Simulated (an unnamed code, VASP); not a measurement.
**TiSb: VASP beside the unnamed code**

One calculation is typed for both programs; each brings its own data sets. How far apart do they land? The two relaxations start from unlike cells of this crystal (the structure described is the unnamed code's start), so only their ends are compared.

Program: the unnamed code. Level of theory: plane waves, with VASP 6.6.1 beside it; BLYP. Results are calculated unless marked as measured.

**1. Set-up**

Symmetry: P6_3/mmc, No. 194, hexagonal system. Conventional cell: a = 4.103 Å, b = 4.103 Å, c = 6.284 Å, α = 90.00°, β = 90.00°, γ = 120.00°. Nearest to Ti lie 6 Sb at 2.84 Å and 2 Ti at 3.14 Å. Nearest to Sb lie 6 Ti at 2.84 Å. Farther neighbours are not listed.

**2. VASP: relaxation of cell and atoms, BLYP**

The relaxed volume is the usual yardstick between codes: in a stiff, nearly cubic crystal its relative difference is about their pressure difference at one cell divided by the bulk modulus.

Lines of VASP's logs that name or quote its potential files are left out.

INCAR

```
SYSTEM = TiSb
PREC = Accurate
ENCUT = 500
EDIFF = 1E-07
NELM = 120
ISMEAR = 0
SIGMA = 0.1
LREAL = .FALSE.
ALGO = Normal
GGA = B5
ALDAX = 1
AGGAX = 1
AGGAC = 1
ALDAC = 0
NBANDS = 23
LASPH = .TRUE.
LORBIT = 11
LWAVE = .FALSE.
LCHARG = .FALSE.
ISIF = 3
IBRION = 2
NSW = 80
EDIFFG = -0.005
GGA_COMPAT = .FALSE.
NELMIN = 4
KPAR = 2
```

POSCAR

```
TiSb
1.0
    4.1571657888      0.0000000000      0.0000000000
   -2.0785828944      3.6002111399      0.0000000000
    0.0000000000      0.0000000000      6.2789642053
Ti Sb
2 2
Direct
    0.0000000000      0.0000000000      0.0000000000
    0.0000000000      0.0000000000      0.5000000000
    0.3333332864      0.6666665729      0.2500000000
    0.6666667136      0.3333334271      0.7500000000
```

KPOINTS

```
Automatic mesh
0
Gamma
12 12 6
0 0 0
```

Potentials, in the order of the species: Ti_sv and Sb (PBE family, release 64).

Started as:

```
$ mpirun -np 2 vasp_std
```

Numbers of over 12 decimals in the logs are rounded to 6 here.

The program printed:

```text
[banner, memory and clock lines left out]
running    2 mpi-ranks, on    1 nodes
 distrk:  each k-point on    1 cores,    2 groups
 distr:  one band on    1 cores,    1 groups

 POSCAR found type information on POSCAR TiSb
 POSCAR found :  2 types and       4 ions
|                                                                             |
|               ----> ADVICE to this user running VASP <----                  |
|                                                                             |
|     You enforced a specific xc type in the INCAR file but a different       |
|     [... a line on the potential file left out ...]
|     I HOPE YOU KNOW WHAT YOU ARE DOING!                                     |
|                                                                             |

 LDA part: xc-table for (Slater(with rela. corr.)+VWN5), standard interpolation
 POSCAR, INCAR and KPOINTS ok, starting setup
 FFT: planning ... GRIDC
 FFT: planning ... GRID_SOFT
 FFT: planning ... GRID
 WAVECAR not read
 entering main loop
       N       E                     dE             d eps       ncg     rms          rms(c)
DAV:   1     0.336346391435E+03    0.33635E+03   -0.15542E+04  3496   0.144E+03
DAV:   2     0.966098335753E+01   -0.32669E+03   -0.31907E+03  3713   0.418E+02
DAV:   3    -0.230228330762E+02   -0.32684E+02   -0.32121E+02  6125   0.121E+02
DAV:   4    -0.253884867605E+02   -0.23657E+01   -0.23488E+01  5229   0.277E+01
DAV:   5    -0.255517845360E+02   -0.16330E+00   -0.16325E+00  4978   0.557E+00    0.128E+01
DAV:   6    -0.227881693944E+02    0.27636E+01   -0.35816E+01  4481   0.407E+01    0.636E+00
DAV:   7    -0.221811950131E+02    0.60697E+00   -0.73286E+00  4471   0.193E+01    0.334E+00
DAV:   8    -0.221719049894E+02    0.92900E-02   -0.83550E-01  4736   0.616E+00    0.132E+00
DAV:   9    -0.221440097992E+02    0.27895E-01   -0.18878E-01  4647   0.329E+00    0.364E-01
DAV:  10    -0.221457088817E+02   -0.16991E-02   -0.63313E-03  5096   0.622E-01    0.138E-01
DAV:  11    -0.221458484989E+02   -0.13962E-03   -0.66294E-04  5188   0.188E-01    0.883E-02
DAV:  12    -0.221457880458E+02    0.60453E-04   -0.43295E-04  4815   0.133E-01    0.118E-02
DAV:  13    -0.221457908481E+02   -0.28023E-05   -0.91743E-06  5458   0.195E-02    0.452E-03
DAV:  14    -0.221457908569E+02   -0.87775E-08   -0.15762E-06  3926   0.892E-03    0.234E-03
DAV:  15    -0.221457912449E+02   -0.38802E-06   -0.56842E-08  2925   0.226E-03    0.762E-04
DAV:  16    -0.221457913541E+02   -0.10918E-06   -0.25242E-08  2343   0.140E-03    0.130E-04
DAV:  17    -0.221457913623E+02   -0.82227E-08   -0.70290E-09  2308   0.744E-04
   1 F= -.22145791E+02 E0= -.22134910E+02  d E =-.221458E+02
 curvature:   0.00 expect dE= 0.000E+00 dE for cont linesearch  0.000E+00
 trial: gam= 0.00000 g(F)=  0.134E-43 g(S)=  0.161E-04 ort = 0.000E+00 (trialstep = 0.100E+01)
 search vector abs. value=  0.161E-04
 bond charge predicted
       N       E                     dE             d eps       ncg     rms          rms(c)
DAV:   1    -0.221460402976E+02   -0.24894E-03   -0.52411E-03  4273   0.780E-01    0.126E-01
DAV:   2    -0.221458875759E+02    0.15272E-03   -0.31242E-03  4981   0.438E-01    0.512E-02
DAV:   3    -0.221458041898E+02    0.83386E-04   -0.54486E-04  4497   0.151E-01    0.235E-02
DAV:   4    -0.221457947201E+02    0.94697E-05   -0.62929E-05  5366   0.530E-02    0.890E-03
DAV:   5    -0.221457956384E+02   -0.91832E-06   -0.55984E-06  4713   0.150E-02    0.599E-03
DAV:   6    -0.221457964909E+02   -0.85249E-06   -0.95673E-07  5163   0.488E-03    0.353E-03
DAV:   7    -0.221457972777E+02   -0.78683E-06   -0.18847E-06  5632   0.629E-03    0.892E-04
DAV:   8    -0.221457971675E+02    0.11026E-06   -0.74295E-08  2335   0.191E-03    0.467E-04
DAV:   9    -0.221457971771E+02   -0.96634E-08   -0.25135E-08  1951   0.105E-03
   2 F= -.22145797E+02 E0= -.22134904E+02  d E =-.581480E-05
 trial-energy change:   -0.000006  1 .order   -0.000003   -0.000016    0.000010
 step:   0.7394(harm=  0.6149)  dis= 0.00000  next Energy=   -22.145798 (dE=-0.708E-05)
 reached required accuracy - stopping structural energy minimisation
```

From OUTCAR (step 2):

```text
ion  position               nearest neighbor table
   1  0.000  0.000  0.000-   3 2.87   4 2.87   4 2.87   3 2.87   4 2.87   3 2.87
   2  0.000  0.000  0.500-   3 2.87   4 2.87   4 2.87   3 2.87   4 2.87   3 2.87
   3  0.333  0.667  0.250-   1 2.87   2 2.87   1 2.87   2 2.87   1 2.87   2 2.87
   4  0.667  0.333  0.750-   1 2.87   2 2.87   1 2.87   2 2.87   1 2.87   2 2.87

  LATTYP: Found a hexagonal cell.
 ALAT       =     4.1571657888
 C/A-ratio  =     1.5103954291

 Subroutine GETGRP returns: Found 24 space group operations
 (whereof 12 operations were pure point group operations)

The static configuration has the point symmetry D_3d.
 The point group associated with its full space group is D_6h.

 Found     76 irreducible k-points:

   k-points           NKPTS =     76   k-points in BZ     NKDIM =     76   number of bands    NBANDS=     23

   dimension x,y,z NGX =    30 NGY =   30 NGZ =   48
   dimension x,y,z NGXF=    60 NGYF=   60 NGZF=   96

   ENCUT  =  500.0 eV  36.75 Ry    6.06 a.u.   7.58  7.58 11.45*2*pi/ulx,y,z

   NELECT =      34.0000    total number of electrons

 k-points in reciprocal lattice and weights: Automatic mesh
   0.00000000  0.00000000  0.00000000       0.001
   0.08333333  0.00000000  0.00000000       0.007
   0.16666667  0.00000000  0.00000000       0.007
   0.25000000  0.00000000  0.00000000       0.007
   0.33333333  0.00000000  0.00000000       0.007
   0.41666667  0.00000000  0.00000000       0.007
   0.50000000  0.00000000  0.00000000       0.003
   0.08333333  0.08333333  0.00000000       0.007
   0.16666667  0.08333333  0.00000000       0.014
[...]
0.33333333  0.25000000  0.50000000       0.014
   0.33333333  0.33333333  0.50000000       0.002

 average (electrostatic) potential at core
       1 -73.3043       2 -73.3043       3 -84.3602       4 -84.3602

 E-fermi :   8.2054

 k-point     1 :       0.0000    0.0000    0.0000
  band No.  band energies     occupation
    ...
     14       7.1780      2.00000
     15       7.9503      1.99969
     16       7.9503      1.99969
     17       8.1502      1.56467
     18       8.1502      1.56467
     19       8.9623      0.00000
     20       8.9623      0.00000
     21       9.3643      0.00000
     22       9.3643      0.00000
     23       9.7716      0.00000

 k-point     2 :       0.0833    0.0000    0.0000
  band No.  band energies     occupation
    ...
     14       7.0872      2.00000
     15       7.6879      2.00000
     16       7.7489      2.00000
     17       7.8937      1.99999
     18       8.1886      1.18741
     19       8.8911      0.00000
     20       9.0961      0.00000
     21       9.2778      0.00000
     22       9.3632      0.00000
     23      10.1326      0.00000

 k-point     3 :       0.1667    0.0000    0.0000
  band No.  band energies     occupation
    ...
     13       5.7565      2.00000
     14       6.5232      2.00000
     15       7.3783      2.00000
     16       7.3946      2.00000
     17       7.3953      2.00000
     18       8.2974      0.19313
     19       8.8352      0.00000
     20       9.1961      0.00000
     21       9.2300      0.00000
     22       9.3610      0.00000
    ...

  Total       -0.0117833     -0.0117833     -0.0160681      0.0000000      0.0000000      0.0000000
  in kB       -0.2007402     -0.2007402     -0.2737353      0.0000000      0.0000000      0.0000000
  external PRESSURE =      -0.2250719 kB  Pullay stress =       0.0000000 kB

  energy-cutoff  :      500.00
  volume of cell :       94.05
      direct lattice vectors                 reciprocal lattice vectors
     4.158227548  0.000000000  0.000000000     0.240487080  0.138845282 -0.000000000
    -2.079113774  3.601130650  0.000000000     0.000000000  0.277690564 -0.000000000
     0.000000000  0.000000000  6.280544038     0.000000000 -0.000000000  0.159221875

 POSITION                                       TOTAL-FORCE (eV/Angst)
 -----------------------------------------------------------------------------------
      0.00000      0.00000      0.00000         0.000000      0.000000      0.000000
      0.00000      0.00000      3.14027         0.000000     -0.000000      0.000000
     -0.00000      2.40075      1.57014        -0.000000      0.000000      0.000000
      2.07911      1.20038      4.71041         0.000000     -0.000000     -0.000000
 -----------------------------------------------------------------------------------
    total drift:                               -0.000000      0.000000     -0.000000

  FREE ENERGIE OF THE ION-ELECTRON SYSTEM (eV)
  ---------------------------------------------------
  free  energy   TOTEN  =       -22.1457971771 eV

  energy  without entropy=      -22.1240110218  energy(sigma->0) =      -22.13490410

 reached required accuracy - stopping structural energy minimisation

 total charge
# of ion       s       p       d       tot
------------------------------------------
    1        2.158   6.086   1.939  10.183
    2        2.158   6.086   1.939  10.183
    3        1.136   1.399   0.033   2.568
    4        1.136   1.399   0.033   2.568
--------------------------------------------------
tot          6.587  14.969   3.944  25.500

[... 3 further parts left out ...]
```

The run keeps the 24 symmetry operations of its start, so it cannot find a distortion of lower symmetry.

**3. The unnamed code: relaxation of cell and atoms, BLYP**

The unnamed code runs on its default PAW (the set named soft_2) files.

Its own start cell and the same functional (in two slightly different forms), mesh and smearing now go to the unnamed code, which takes its cutoff from its data sets.

input.yaml

```yaml
crystal:
  lattice:
    - [4.1033, 0.0, 0.0]
    - [-2.05165, 3.5535620393, 0.0]
    - [0.0, 0.0, 6.2836]
  atoms:
    - { symbol: Ti, position: [0.0, 0.0, 0.0] }
    - { symbol: Ti, position: [0.0, 0.0, 0.5] }
    - { symbol: Sb, position: [0.3333333333, 0.6666666667, 0.25] }
    - { symbol: Sb, position: [0.6666666667, 0.3333333333, 0.75] }
kpoints:
  mp_grid: { grid: [12, 12, 6] }
hamiltonian:
  xc: blyp
scf:
  occupations: { method: gaussian, width: 0.1 }
output:
  forces: true
  stress: true
  eigenvalues: true
relax:
  adjacent_minimum: "off"
  f_tol: 0.005
  max_steps: 60
  cell: { stress_tol: 0.03 }
```

Started as:

```
$ dft run input.yaml --threads 4 --pin off --max-ram 8192MiB --backend cpu --events-out ev --progress --plain --runs-dir out
```

The program printed:

```text
Engine: dft, aarch64-unknown-linux-gnu
Pseudopotentials: kind: paw
Pseudopotential: Ti, paw, valence charge 12, recommended cutoff 420 eV (normal), Ti.paw
Pseudopotential: Sb, paw, valence charge 15, recommended cutoff 420 eV (normal), Sb.paw
Functional definition: BLYP
  parameter beta = 0.0042
  parameter a = 0.04918
  parameter b = 0.132
  parameter c = 0.2533
  parameter d = 0.349
  exchange = b88_x(beta = beta)
  correlation = lyp_c(a = a, b = b, c = c, d = d)
Crystal: 4 atoms, lattice volume = 91.623 Å³
Basis set: ecut = 420 eV, 1785 PW (Γ), exchange–correlation on 60×60×90 points (8 copies of the dense FFT grid, shifted against one another)
Bands: 33, of which v1, the nominal top of the filled ones, is band 27 counted from 1 (26 counted from 0)
Symmetry: 24 space group operations
Space group: P63/mmc (ITA 194), of the structure as read, at distance tolerance 4.5e-5 Å
k-points: 76 of 864
Non-local potential: Ti, projectors of the file, l = 0: 3, l = 1: 2, l = 2: 3, l = 3: 1
Non-local potential: Sb, projectors of the file, l = 0: 2, l = 1: 2, l = 2: 2, l = 3: 2
PAW form: soft (Blöchl's): semilocal exchange-correlation on the pseudo side does not see the compensation charge
PAW frozen core: Ti, regenerated for the run's functional, and the local potential with it (the file was generated under x = pbe(κ = 0.804, μ = 0.219515), c = pbe(β = 0.066725))
PAW frozen core: Sb, regenerated for the run's functional, and the local potential with it (the file was generated under x = pbe(κ = 0.804, μ = 0.219515), c = pbe(β = 0.066725))
PAW one-centre angular grid: Ti, 590 points (default); XC on 64 Gauss nodes
PAW one-centre angular grid: Sb, 590 points (default); XC on 64 Gauss nodes
Initial density: superposition of atomic densities (neutral atoms: chi_scale 0, normalization atom), corrected by the library's trained network
Initial wavefunctions: pseudopotential atomic-orbital guess
Functional: x = b88, c = lyp
SCF iter   1: F=—  HF=-18016.043011 eV  |F-HF|=—  |Δ(HF+E_count)|=         —  Δρ=1.15e-2  dr2=1.54e-1  ethr=1.77e-3  ⟨swp⟩=5.9  Hψ=10795  notcnv=0
preconditioner: auto → Kerker (q_TF=auto, 2.498 Å⁻¹)  [metal: Δε(μ)=0.015 eV  Ē_g=4.795 eV  σ=0.100 eV  W_gap=0.08  n_scr=22 (ndim 8)  ℏωp=16.5 eV  f_vac=0.000  D(μ)=4.37/eV (n_scr^D=34)]
SCF iter   2: F=—  HF=-18016.015999 eV  |F-HF|=—  |Δ(HF+E_count)|=   2.70e-2  Δρ=4.86e-3  dr2=2.89e-2  ethr=2.85e-4  ⟨swp⟩=2.0  Hψ=3544  notcnv=0  defer=55
SCF iter   3: F=—  HF=-18016.010392 eV  |F-HF|=—  |Δ(HF+E_count)|=   5.61e-3  Δρ=1.93e-3  dr2=5.60e-3  ethr=5.36e-5  ⟨swp⟩=2.0  Hψ=2836  notcnv=0  defer=55
SCF iter   4: F=—  HF=-18016.009496 eV  |F-HF|=—  |Δ(HF+E_count)|=   8.96e-4  Δρ=4.65e-4  dr2=2.57e-4  ethr=1.04e-5  ⟨swp⟩=2.0  Hψ=3146  notcnv=0  defer=55
SCF iter   5: F=—  HF=-18016.009569 eV  |F-HF|=—  |Δ(HF+E_count)|=   7.27e-5  Δρ=1.50e-4  dr2=3.14e-5  ethr=4.75e-7  ⟨swp⟩=2.0  Hψ=3145  notcnv=0  defer=55
SCF iter   6: F=—  HF=-18016.009590 eV  |F-HF|=—  |Δ(HF+E_count)|=   2.14e-5  Δρ=4.96e-5  dr2=2.90e-6  ethr=5.82e-8  ⟨swp⟩=2.0  Hψ=3132  notcnv=0  defer=55
SCF iter   7: F=—  HF=-18016.009591 eV  |F-HF|=—  |Δ(HF+E_count)|=   1.18e-6  Δρ=1.41e-5  dr2=1.74e-7  ethr=5.36e-9  ⟨swp⟩=3.0  Hψ=4332  notcnv=0  defer=55
SCF iter   8: F=-18016.009591 eV  HF=-18016.009591 eV  |F-HF|=8.35e-9  |Δ(HF+E_count)|=   7.92e-8  Δρ=2.98e-6  dr2=9.02e-9  ethr=1.85e-10  ⟨swp⟩=8.0  Hψ=8957  notcnv=0
SCF 1 converged in 8 iterations: F = -18016.009591 eV  dr2 = 9.02e-9
  greatest PAW one-centre occupation: 0.999 electrons in one spin orbital (limit 2), on the Ti atom at site 1 (counted from 0), in its partial waves of l = 0
relax step   1: F+E_penalty+E_count = -18016.00959129 eV  Δ(F+E_penalty+E_count) = +0.000e0 eV  max|allowed force component| = 4.973e-17 eV/Å  Δτ_max = 0.0000 Å  P = +1.703 GPa  Ω = 91.623 Å³  (8 SCF iters, dr2 threshold 1.00e-7 eV, accepted)
[...]
relax step   3: F+E_penalty+E_count = -18016.02064616 eV  Δ(F+E_penalty+E_count) = -1.105e-2 eV  max|allowed force component| = 3.123e-17 eV/Å  Δτ_max = 0.0000 Å  P = +0.132 GPa  Ω = 93.445 Å³  energy of the carried Pulay correction = -3.786e-4 eV  (10 SCF iters, accepted)
[...]
relax step   4: F+E_penalty+E_count = -18016.02098328 eV  Δ(F+E_penalty+E_count) = -3.371e-4 eV  max|allowed force component| = 4.395e-17 eV/Å  Δτ_max = 0.0000 Å  P = +0.007 GPa  Ω = 93.638 Å³  energy of the carried Pulay correction = -4.146e-4 eV  (6 SCF iters, dr2 threshold 1.20e-7 eV, accepted)
[...]
relax step   5: F+E_penalty+E_count = -18016.02140237 eV  Δ(F+E_penalty+E_count) = -4.191e-4 eV  max|allowed force component| = 4.395e-17 eV/Å  Δτ_max = 0.0000 Å  P = +0.007 GPa  Ω = 93.638 Å³  stress off target by 8.15e-3 GPa  SCF on the basis re-selected at this cell (its energy is not comparable with the rows above)  (6 SCF iters)
basis re-selected at this cell: Δ(F+E_penalty+E_count) = -4.191e-4 eV, ΔP = +0.001 GPa vs the last step (what re-selecting the basis moved, of the pressure what is left beyond the Pulay correction that the steps carried, after the strain that the cell walked since its last selection, with what the two solves' SCF thresholds leave and, on support functions, any second-order correction that the steps lacked; it is no m [...]
SCF converged after 6 iterations
Free energy (F): -18016.021402 eV
Harris-Foulkes:  -18016.021402 eV  (|F-HF|=3.64e-12)
Internal energy: -18015.999853 eV  (E = F + TS)
E sigma→0 (E₀):  -18016.010628 eV
Entropy (-TS):   -0.021549 eV (-5.387 meV/atom)
Fermi energy:    11.884807 eV
--- Per-component energies (eV) ---
  E_band       = -634.611435
  E_kinetic    = 961.040037
  E_local      = -4888.177483  (includes V_loc(G=0)·N_el)
  E_nonlocal   = 739.232747
  E_hartree    = 2155.036648
  E_xc         = -464.543032
  E_vxc        = -426.630734  (∫ρ·V_xc dr)
  E_paw        = -11302.680769  (= ΣΔE_a)
  E_vpaw       = -1330.149625  (= ΣTr[D̂ρ^β])
  E_aug_tail   = 0.000237  (compensation charges beyond the density's cutoff)
  E_ewald      = -5215.799472
  E_core_change = -0.108765  (= ΣΔE_core)
  E_smearing   = -0.021549  (= −TS)
  E_closure    = -0.000000  (closes the sum)
  Σ components = -18016.021402   (vs F -18016.021402, Δ=0.00e0)
--- Forces (eV/Å), atoms counted from 1 ---
  atom   1  Ti     0.00000000     0.00000000     0.00000000
  atom   2  Ti     0.00000000     0.00000000     0.00000000
  atom   3  Sb    -0.00000000     0.00000000     0.00000000
  atom   4  Sb     0.00000000    -0.00000000     0.00000000
  max |Σ_I F_I| component: 9.25e-18 eV/Å
--- Stress (GPa, compression-positive) ---
        0.008155       0.000000       0.000000
       -0.000000       0.008155       0.000000
        0.000000       0.000000       0.005564
  P = ⅓ Tr σ = 0.0073 GPa (0.073 kbar)
--- Band table (eV; the first three rows and the last of 76) ---
  k-point 0: bands = [... 23 lower, 10.8465, 11.6280, 11.6280, 11.8340, 11.8340, 12.6232, 12.6232, 13.0512, ... 2 higher]
  k-point 1: bands = [... 23 lower, 10.8268, 11.3766, 11.3766, 11.6901, 11.6901, 12.6323, 12.6323, 12.9849, ... 2 higher]
  k-point 2: bands = [... 23 lower, 10.4423, 10.7127, 10.7127, 11.8669, 11.8669, 12.4162, 12.4162, 12.4941, ... 2 higher]
  k-point 75: bands = [... 23 lower, 8.4413, 10.0384, 10.0384, 12.1634, 12.1634, 12.3466, 12.3466, 13.0480, ... 2 higher]
--- Relaxed structure (4 steps of the walk, 3 accepted, 1 SCFs on fresh bases) ---
  F+E_penalty+E_count = -18016.02140237 eV   max|allowed force component| = 4.395e-17 eV/Å   (the final SCF, on the basis selected at the relaxed cell)
  cell:  # Å, volume = 93.6382 Å³
    - [4.152377, 0.0, 0.0]
    - [-2.076188, 3.596064, 0.0]
    - [0.0, 0.0, 6.270887]
  atoms:
    - { symbol: Ti, position: [0, 0, 0.0] }
    - { symbol: Ti, position: [0, 0, 0.500000] }
    - { symbol: Sb, position: [0.333333, 0.666667, 0.250000] }
    - { symbol: Sb, position: [0.666667, 0.333333, 0.750000] }
```

Wall time 17 s (4 threads of Arm Neoverse V1, shared host); peak memory 0.55 GiB.

**4. Side by side**

Known differences besides the potentials themselves: the data sets hold 54 valence electrons in the unnamed code (on its default PAW (the set named soft_2) files) and 34 in VASP; the cutoff is 420 eV in the unnamed code and 500 eV in VASP; the unnamed code makes its cores anew for this functional, VASP keeps those of its PBE data sets; VASP's log shows a relativistic correction to its local exchange, the unnamed code's none; the unnamed code adds a Pulay correction to the stress that steers its cell, VASP none. Total energies have different zeros and are not compared.

Both answers:

```csv
quantity,unnamed code,VASP,difference
volume (Å³),93.64,94.05,-0.43 %
"edge a after relaxation, in the typed setting (Å)",4.152,4.158,-0.14 %
"edge c after relaxation, in the typed setting (Å)",6.271,6.280,-0.15 %
```

**5. What came out**

| Item | Value |
| --- | --- |
| difference in volume (relaxation of cell and atoms, BLYP) | -0.43 % |

In words: The difference in volume is -0.43 % (relaxation of cell and atoms, BLYP), within the 1.2 % picked in this series as the mark of a large difference, as far as the stopping tolerances let one tell. The data sets hold unlike numbers of valence electrons (54 in the unnamed code and 34 in VASP), so part of the differences may come from the potentials. 2 further pairs of this series are not shown here. How closely two codes agree says nothing of how well the functional describes the real material.

[Lines on the potential files, build, host, timing and source positions are cut from VASP's logs without a mark.]

[Logs are printed without paths, hosts, clocks, repeated set-up lines and the standing remarks that a program may print on its own settings, such as how far it seeks lower states.]

[Hosts, paths, dates, database ids (printed as entryN), source tags and the programs' standing remarks are cut or masked in the printed files.]

[VASP runs that did not converge can be left out without a line of their own.]
